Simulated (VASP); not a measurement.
# LuAl2 (Fd-3m) in VASP: single point with PBEsol

Aim: the single point of LuAl2 with PBEsol.

Everything below comes from runs of VASP 6.6.1. Logs are shortened: lines on timing, memory, paths and dates and some standing lists are left out, and cuts for length are marked.

### 1 The cell of the first run

It takes space group Fd-3m (No. 227, cubic). The conventional cell has a = 7.712 Å, b = 7.712 Å, c = 7.712 Å, α = 90.00°, β = 90.00°, γ = 90.00°. Lu (site symmetry -43m) has 12 Al at 3.20 Å and 4 Lu at 3.34 Å within 4.2 Å. Within 3.6 Å of Al (site symmetry -3m) lie 6 Al at 2.73 Å and 6 Lu at 3.20 Å.

### 2 Single point, PBEsol

The input, INCAR:

```
PREC = Accurate
ENCUT = 520
EDIFF = 1E-6
ISMEAR = -1
SIGMA = 0.1
LREAL = F
LASPH = T
NELM = 60
ALGO = Normal
ISIF = 2
LWAVE = F
LCHARG = F
GGA = PS
NBANDS = 40
```

The input, KPOINTS:

```
Automatic mesh
0
Gamma
  5 5 5
```

The input, POSCAR:

```
LuAl2
1.0
    0.0000000000      3.8561650000      3.8561650000
    3.8561650000      0.0000000000      3.8561650000
    3.8561650000      3.8561650000      0.0000000000
Lu Al
2 4
Direct
    0.5000000000      0.5000000000      0.5000000000
    0.7500000000      0.7500000000      0.7500000000
    0.1250000000      0.1250000000      0.1250000000
    0.6250000000      0.1250000000      0.1250000000
    0.1250000000      0.6250000000      0.1250000000
    0.1250000000      0.1250000000      0.6250000000
```

Potentials or basis: VASP PAW PBE potentials, release 64 (Lu, Al).

Command:

```console
$ cat potpaw_PBE.64/Lu/POTCAR potpaw_PBE.64/Al/POTCAR > POTCAR
$ mpirun -np 1 vasp_std > vasp.out
```

OUTCAR:

```text
PREC = Accurate
   ENCUT = 520
   EDIFF = 1E-6
   ISMEAR = -1
   LREAL = F
   LASPH = T
   NELM = 60
   ISIF = 2
   GGA = PS

 ion  position               nearest neighbor table
   1  0.500  0.500  0.500-   6 3.20   5 3.20   6 3.20   3 3.20   4 3.20   6 3.20   3 3.20   4 3.20
                             5 3.20   4 3.20   5 3.20   3 3.20   2 3.34   2 3.34   2 3.34   2 3.34
   2  0.750  0.750  0.750-   6 3.20   5 3.20   4 3.20   3 3.20   4 3.20   5 3.20   3 3.20   4 3.20
                             6 3.20   3 3.20   5 3.20   6 3.20   1 3.34   1 3.34   1 3.34   1 3.34
   3  0.125  0.125  0.125-   4 2.73   5 2.73   6 2.73   6 2.73   5 2.73   4 2.73   1 3.20   2 3.20
                             1 3.20   2 3.20   1 3.20   2 3.20
   4  0.625  0.125  0.125-   3 2.73   6 2.73   5 2.73   3 2.73   5 2.73   6 2.73   2 3.20   1 3.20
                             1 3.20   2 3.20   2 3.20   1 3.20
   5  0.125  0.625  0.125-   3 2.73   6 2.73   3 2.73   4 2.73   6 2.73   4 2.73   2 3.20   1 3.20
                             2 3.20   2 3.20   1 3.20   1 3.20
   6  0.125  0.125  0.625-   3 2.73   3 2.73   4 2.73   5 2.73   5 2.73   4 2.73   1 3.20   2 3.20
                             1 3.20   2 3.20   1 3.20   2 3.20

  LATTYP: Found a face centered cubic cell.
 ALAT       =     7.7123300000

  Lattice vectors:

 A1 = (   0.0000000000,   3.8561650000,   3.8561650000)
 A2 = (   3.8561650000,   0.0000000000,   3.8561650000)
 A3 = (   3.8561650000,   3.8561650000,   0.0000000000)

Analysis of symmetry for initial positions (statically):
=====================================================================
 Subroutine PRICEL returns:
 Original cell was already a primitive cell.

 Routine SETGRP: Setting up the symmetry group for a
 face centered cubic supercell.

 Subroutine GETGRP returns: Found 48 space group operations
 (whereof 24 operations were pure point group operations)
 out of a pool of 48 trial point group operations.

The static configuration has the point symmetry T_d .
 The point group associated with its full space group is O_h .

Analysis of symmetry for dynamics (positions and initial velocities):
=====================================================================
 Subroutine PRICEL returns:
 Original cell was already a primitive cell.

 Routine SETGRP: Setting up the symmetry group for a
 face centered cubic supercell.

 Subroutine GETGRP returns: Found 48 space group operations
 (whereof 24 operations were pure point group operations)
 out of a pool of 48 trial point group operations.

The dynamic configuration has the point symmetry T_d .
 The point group associated with its full space group is O_h .

 Subroutine INISYM returns: Found 48 space group operations
 (whereof 24 operations are pure point group operations),
 and found     1 'primitive' translations

----------------------------------------------------------------------------------------

                                     Primitive cell

  volume of cell :     114.6824

  direct lattice vectors                    reciprocal lattice vectors
     0.000000000  3.856165000  3.856165000    -0.129662501  0.129662501  0.129662501
     3.856165000  0.000000000  3.856165000     0.129662501 -0.129662501  0.129662501
     3.856165000  3.856165000  0.000000000     0.129662501  0.129662501 -0.129662501

  length of vectors
     5.453440842  5.453440842  5.453440842     0.224582040  0.224582040  0.224582040

  position of ions in fractional coordinates (direct lattice)
     0.500000000  0.500000000  0.500000000
     0.750000000  0.750000000  0.750000000
     0.125000000  0.125000000  0.125000000
     0.625000000  0.125000000  0.125000000
     0.125000000  0.625000000  0.125000000
     0.125000000  0.125000000  0.625000000

  ion indices of the primitive-cell ions
   primitive index   ion index
                 1           1
                 2           2
                 3           3
                 4           4
                 5           5
                 6           6

----------------------------------------------------------------------------------------

 KPOINTS: Automatic mesh

Automatic generation of k-mesh.
 Grid dimensions read from file:
 generate k-points for:    5    5    5

 Generating k-lattice:

  Cartesian coordinates                     Fractional coordinates (reciprocal lattice)
    -0.025932500  0.025932500  0.025932500     0.200000000  0.000000000  0.000000000
     0.025932500 -0.025932500  0.025932500     0.000000000  0.200000000  0.000000000
     0.025932500  0.025932500 -0.025932500     0.000000000  0.000000000  0.200000000

  Length of vectors
     0.044916408  0.044916408  0.044916408

  Shift w.r.t. Gamma in fractional coordinates (k-lattice)
     0.000000000  0.000000000  0.000000000

 Subroutine IBZKPT returns following result:
 ===========================================

 Found     10 irreducible k-points:

 Following reciprocal coordinates:
            Coordinates               Weight
  0.000000  0.000000  0.000000      1.000000
  0.200000  0.000000  0.000000      8.000000
  0.400000  0.000000  0.000000      8.000000
  0.200000  0.200000  0.000000      6.000000
  0.400000  0.200000  0.000000     24.000000
 -0.400000  0.200000  0.000000     24.000000
 -0.200000  0.200000  0.000000     12.000000
  0.400000  0.400000  0.000000      6.000000
 -0.400000  0.400000  0.000000     12.000000
 -0.400000  0.400000  0.200000     24.000000
   k-points           NKPTS =     10   k-points in BZ     NKDIM =     10   number of bands    NBANDS=     40
   number of dos      NEDOS =    301   number of ions     NIONS =      6
   total plane-waves  NPLWV =  74088
   dimension x,y,z NGX =    42 NGY =   42 NGZ =   42
   dimension x,y,z NGXF=    84 NGYF=   84 NGZF=   84
   ions per type =               2   4
   NGX,Y,Z   is equivalent  to a cutoff of  12.80, 12.80, 12.80 a.u.
   NGXF,Y,Z  is equivalent  to a cutoff of  25.61, 25.61, 25.61 a.u.
 SYSTEM =  unknown system
   PREC   = accura    normal or accurate (medium, high low for compatibility)
   ISTART =      0    job   : 0-new  1-cont  2-samecut
   ICHARG =      2    charge: 1-file 2-atom 10-const
   ISPIN  =      1    spin polarized calculation?
   LNONCOLLINEAR =      F non collinear calculations
   LSORBIT =      F    spin-orbit coupling
   LASPH  =      T    aspherical Exc in radial PAW
   ENCUT  =  520.0 eV  38.22 Ry    6.18 a.u.  10.14 10.14 10.14*2*pi/ulx,y,z
   NELM   =     60;   NELMIN=  2; NELMDL= -5     # of ELM steps
   EDIFF  = 0.1E-05   stopping-criterion for ELM
   LREAL  =      F    real-space projection
   EDIFFG = 0.1E-04   stopping-criterion for IOM
   NSW    =      0    number of steps for IOM
   IBRION =     -1    ionic relax: 0-MD 1-quasi-New 2-CG
   NFREE  =      0    steps in history (QN), initial steepest desc. (CG)
   ISIF   =      2    stress and relaxation
   ISYM   =      2    0-nonsym 1-usesym 2-fastsym
   POTIM  = 0.5000    time-step for ionic-motion
   TEBEG  =    0.0;   TEEND  =   0.0 temperature during run
   PSTRESS=    0.0 pullay stress
   NELECT =      62.0000    total number of electrons
   NUPDOWN=      -1.0000    fix difference up-down
   EMIN   =  10.00;   EMAX   =-10.00  energy-range for DOS
   EFERMI =   0.00;   METHOD = LEGACY
   ISMEAR =    -1;   SIGMA  =   0.10  broadening in eV -4-tet -1-fermi 0-gaus
   EFERMI_NEDOS =   21; number of points for ismear=-14 and -15
   IALGO  =     38    algorithm
   IMIX   =      4    mixing-type and parameters
     AMIX     =   0.40;   BMIX     =  1.00
     AMIX_MAG =   1.60;   BMIX_MAG =  1.00
  volume/ion in A,a.u.               =      19.11       128.99
  Fermi-wavevector in a.u.,A,eV,Ry     =   1.333644  2.520221 24.199394  1.778605
  Thomas-Fermi vector in A             =   2.462486
   LORBIT       =      0    0 simple, 1 ext, 2 COOP (PROOUT), +10 PAW based schemes
   GGA     = PS    functional components
   LHFCALC =     F    Hartree Fock is set to
   AEXX    =    0.0000 exact exchange contribution
   IVDW    =     0    specifies the selected vdW correction
   LEPSILON=     F    determine dielectric tensor
   LRPA    =     F    only Hartree local field effects (RPA)
 non-spin polarized calculation
  energy-cutoff  :      520.00
  volume of cell :      114.68
 maximum number of plane-waves:      3119
 NGX is ok and might be reduce to    42
   NGX = 21   NGY = 21   NGZ = 21

 number of electron      61.9999998 magnetization

 Free energy of the ion-electron system (eV)
  ---------------------------------------------------
  ext. energy  EPLUGINS =         0.00000000
  ---------------------------------------------------
  free energy    TOTEN  =       -29.25077135 eV

  energy without entropy =      -29.13178587  energy(sigma->0) =      -29.19127861

 E-fermi :   5.5643     XC(G=0): -10.8629

 val. band max:        5.5407027468   @ k =  -0.2000   0.2000   0.0000
 cond. band min:       5.5773872786   @ k =   0.4000   0.4000   0.0000
 fundamental gap:      0.0366845318
 Fermi energy:         5.5642874345

 k-point     1 :       0.0000    0.0000    0.0000
  band No.  band energies     occupation
      1     -50.3338      2.00000
      2     -50.3021      2.00000
      3     -21.1033      2.00000
      4     -21.1033      2.00000
      5     -21.1033      2.00000
      6     -20.9133      2.00000
[... 32 lines left out ...]
     39      10.1983      0.00000
     40      10.1983      0.00000

 k-point     2 :       0.2000    0.0000    0.0000
  band No.  band energies     occupation
      1     -50.3316      2.00000
      2     -50.3043      2.00000
      3     -21.1115      2.00000
      4     -21.1115      2.00000
      5     -21.1034      2.00000
      6     -20.9158      2.00000
[... 333 lines left out ...]
     39      10.2367      0.00000
     40      10.5437      0.00000

 k-point    10 :      -0.4000    0.4000    0.2000
  band No.  band energies     occupation
      1     -50.3219      2.00000
      2     -50.3140      2.00000
      3     -21.1501      2.00000
      4     -21.1415      2.00000
      5     -21.0421      2.00000
      6     -20.9798      2.00000
[... 32 lines left out ...]
     39      10.0760      0.00000
     40      10.4438      0.00000

------------------------ aborting loop because EDIFF is reached ----------------------------------------

  FORCE on cell =-STRESS in cart. coord.  units (eV):
  Direction    XX          YY          ZZ          XY          YZ          ZX
  --------------------------------------------------------------------------------------
  -------------------------------------------------------------------------------------
  Total       -0.8765576     -0.8765576     -0.8765576      0.0000000      0.0000000     -0.0000000
  in kB      -12.2459989    -12.2459989    -12.2459989      0.0000000      0.0000000     -0.0000000
  external PRESSURE =     -12.2459989 kB  Pullay stress =       0.0000000 kB

 VOLUME and BASIS-vectors are now :
 -----------------------------------------------------------------------------
  energy-cutoff  :      520.00
  volume of cell :      114.68
      direct lattice vectors                 reciprocal lattice vectors
     0.000000000  3.856165000  3.856165000    -0.129662501  0.129662501  0.129662501
     3.856165000  0.000000000  3.856165000     0.129662501 -0.129662501  0.129662501
     3.856165000  3.856165000  0.000000000     0.129662501  0.129662501 -0.129662501

 POSITION                                       TOTAL-FORCE (eV/Angst)
 -----------------------------------------------------------------------------------
      3.85616      3.85616      3.85616         0.000000      0.000000      0.000000
      5.78425      5.78425      5.78425        -0.000000     -0.000000     -0.000000
      0.96404      0.96404      0.96404         0.000000     -0.000000     -0.000000
      0.96404      2.89212      2.89212         0.000000     -0.000000     -0.000000
      2.89212      0.96404      2.89212         0.000000     -0.000000     -0.000000
      2.89212      2.89212      0.96404         0.000000     -0.000000     -0.000000
 -----------------------------------------------------------------------------------
    total drift:                               -0.000000     -0.000000      0.000000

  FREE ENERGIE OF THE ION-ELECTRON SYSTEM (eV)
  ---------------------------------------------------
  free  energy   TOTEN  =       -29.2507713536 eV

  energy  without entropy=      -29.1317858726  energy(sigma->0) =      -29.19127861
```

It took 33 s on 1 thread of AMD EPYC 9R45 (Zen 5), shared host; peak memory 0.24 GiB.

Results:

* Free energy: -29.2508 eV
* Pressure: -1.2 GPa
* Band gap on the k mesh: zero (bands 31 and 32 overlap by 2.43 eV)

Caveat: the PAW data sets were made with another functional, which shifts forces and pressure a little; spin-orbit coupling is left out, which moves the levels of the heavy elements.

The gap in the log of VASP goes by the Fermi energy; the results here count the filled bands.